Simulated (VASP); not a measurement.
Wanted: the native input for a VASP 6.6.1 run.

* Task: band structure
* Functional: PBE
* Potentials or basis: VASP PAW PBE potentials, release 64 (Lu_3, As_d), 4f in core
* Cutoff: 600 eV
* k mesh: 8 × 8 × 8
* Occupations: fermi-dirac, width 0.05 eV
* Spin: no spin polarisation
* Further INCAR settings: ALGO = Normal; EDIFF = 1e-07; NBANDS = 19

The structure of LuAs lies in POSCAR:

```
LuAs
1.0
    0.0000000000      2.8381907470      2.8381907470
    2.8381907470      0.0000000000      2.8381907470
    2.8381907470      2.8381907470      0.0000000000
Lu As
1 1
Direct
    0.5000000000      0.5000000000      0.5000000000
    0.0000000000      0.0000000000      0.0000000000
```

The cell is a database's computed one.

One way to write it, as run:

INCAR

```
PREC = Accurate
ENCUT = 600
EDIFF = 1E-7
ISMEAR = -1
SIGMA = 0.05
LREAL = False
LASPH = True
NELM = 80
ALGO = Normal
ISIF = 2
LWAVE = False
LCHARG = False
GGA = PE
NBANDS = 19
```

KPOINTS

```
regular mesh
0
Gamma
  8 8 8
```

KPOINTS_OPT

```
path GXWKGLUWLK,UX
15
line-mode
reciprocal
 0.0000000000  0.0000000000  0.0000000000  G
 0.5000000000  0.0000000000  0.5000000000  X

 0.5000000000  0.0000000000  0.5000000000  X
 0.5000000000  0.2500000000  0.7500000000  W

 0.5000000000  0.2500000000  0.7500000000  W
 0.3750000000  0.3750000000  0.7500000000  K

 0.3750000000  0.3750000000  0.7500000000  K
 0.0000000000  0.0000000000  0.0000000000  G

 0.0000000000  0.0000000000  0.0000000000  G
 0.5000000000  0.5000000000  0.5000000000  L

 0.5000000000  0.5000000000  0.5000000000  L
 0.6250000000  0.2500000000  0.6250000000  U

 0.6250000000  0.2500000000  0.6250000000  U
 0.5000000000  0.2500000000  0.7500000000  W

 0.5000000000  0.2500000000  0.7500000000  W
 0.5000000000  0.5000000000  0.5000000000  L

 0.5000000000  0.5000000000  0.5000000000  L
 0.3750000000  0.3750000000  0.7500000000  K

 0.6250000000  0.2500000000  0.6250000000  U
 0.5000000000  0.0000000000  0.5000000000  X
```

Potentials or basis: VASP PAW PBE potentials, release 64 (Lu_3, As_d), 4f in core.

The run is started by

```console
$ cat potpaw_PBE.64/Lu_3/POTCAR potpaw_PBE.64/As_d/POTCAR > POTCAR
$ mpirun -np 1 vasp_std > vasp.out
```

Results of the run:

```yaml
Pressure: 0.8 GPa
Band_gap_along_the_path: none (metal or under the smearing width)
```

Caveat: spin-orbit coupling is left out, which moves the levels of the heavy elements.

Run time: 50 s on 1 thread of Intel(R) Xeon(R) Platinum 8559C (Emerald Rapids), on a shared host, peak memory 0.19 GiB.
